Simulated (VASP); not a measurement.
# ZnSe (Stilleite): single point with PBEsol+D4

**Experimental background.**

“Alloy Disordering Effects on the Thermal Conductivity and Energy Gap Temperature Dependence of Cd1−xZnxSe Ternary Crystals Grown by the Bridgman Method”, 2023, pmc:10253836 reports, for a bulk crystal of ZnSe at 300 K: band gap 2.695 ± 0.003 eV (an exciton energy, a little under the gap).

Crystal: ZnSe (Stilleite).

```
Se Zn
1.0
     0.00000    2.79836    2.79836
     2.79836    0.00000    2.79836
     2.79836    2.79836    0.00000
Se Zn
1 1
Cartesian
  4.1975 4.1975 4.1975
  0.0000 0.0000 0.0000
```

```
Program             : VASP 6.6.1
Task                : single point
Functional          : PBEsol
Dispersion          : D4
Potentials or basis : VASP PAW PBE potentials, release 64 (Se, Zn)
Cutoff              : 520 eV
k mesh              : 8 × 8 × 8
Occupations         : fermi-dirac, width 0.05 eV
Spin                : no spin polarisation
```

```
Pressure                   : 0.3 GPa
Band gap on the k mesh     : 1.32 eV, direct
Dispersion energy per atom : -0.189 eV
```

Levels at points of the mesh, in eV from the valence-band top:
```csv
k point,band 6,band 7,band 8,band 9,band 10,band 11,band 12,band 13
"(0.00, 0.00, 0.00)",-6.30,0.00,0.00,0.00,1.32,5.72,5.72,5.72
"(0.50, 0.00, 0.00)",-6.12,-5.53,-0.93,-0.93,2.51,6.29,6.29,8.50
"(0.50, 0.50, 0.00)",-6.11,-4.95,-2.35,-2.35,2.75,3.36,10.89,11.43
```

It took 43 s on 1 thread of AMD EPYC 7R13, on a shared host, peak memory 0.15 GiB.

Measured gap of ZnSe: 2.695 eV (an exciton energy, a little under the gap; 300 K; “Alloy Disordering Effects on the Thermal Conductivity and Energy Gap Temperature Dependence of Cd1−xZnxSe Ternary Crystals Grown by the Bridgman Method”, 2023, pmc:10253836). This calculation gives 1.32 eV (-1.37 eV). So large a miss can be the level of theory's own, or it may mean another phase, state or a wrong row. Spin-orbit coupling on Se is left out. The value is that of PBEsol+D4, without temperature or zero-point motion. Semilocal functionals fall short of measured gaps as a rule.

Caveat: the PAW data sets were made with another functional, which shifts forces and pressure a little.
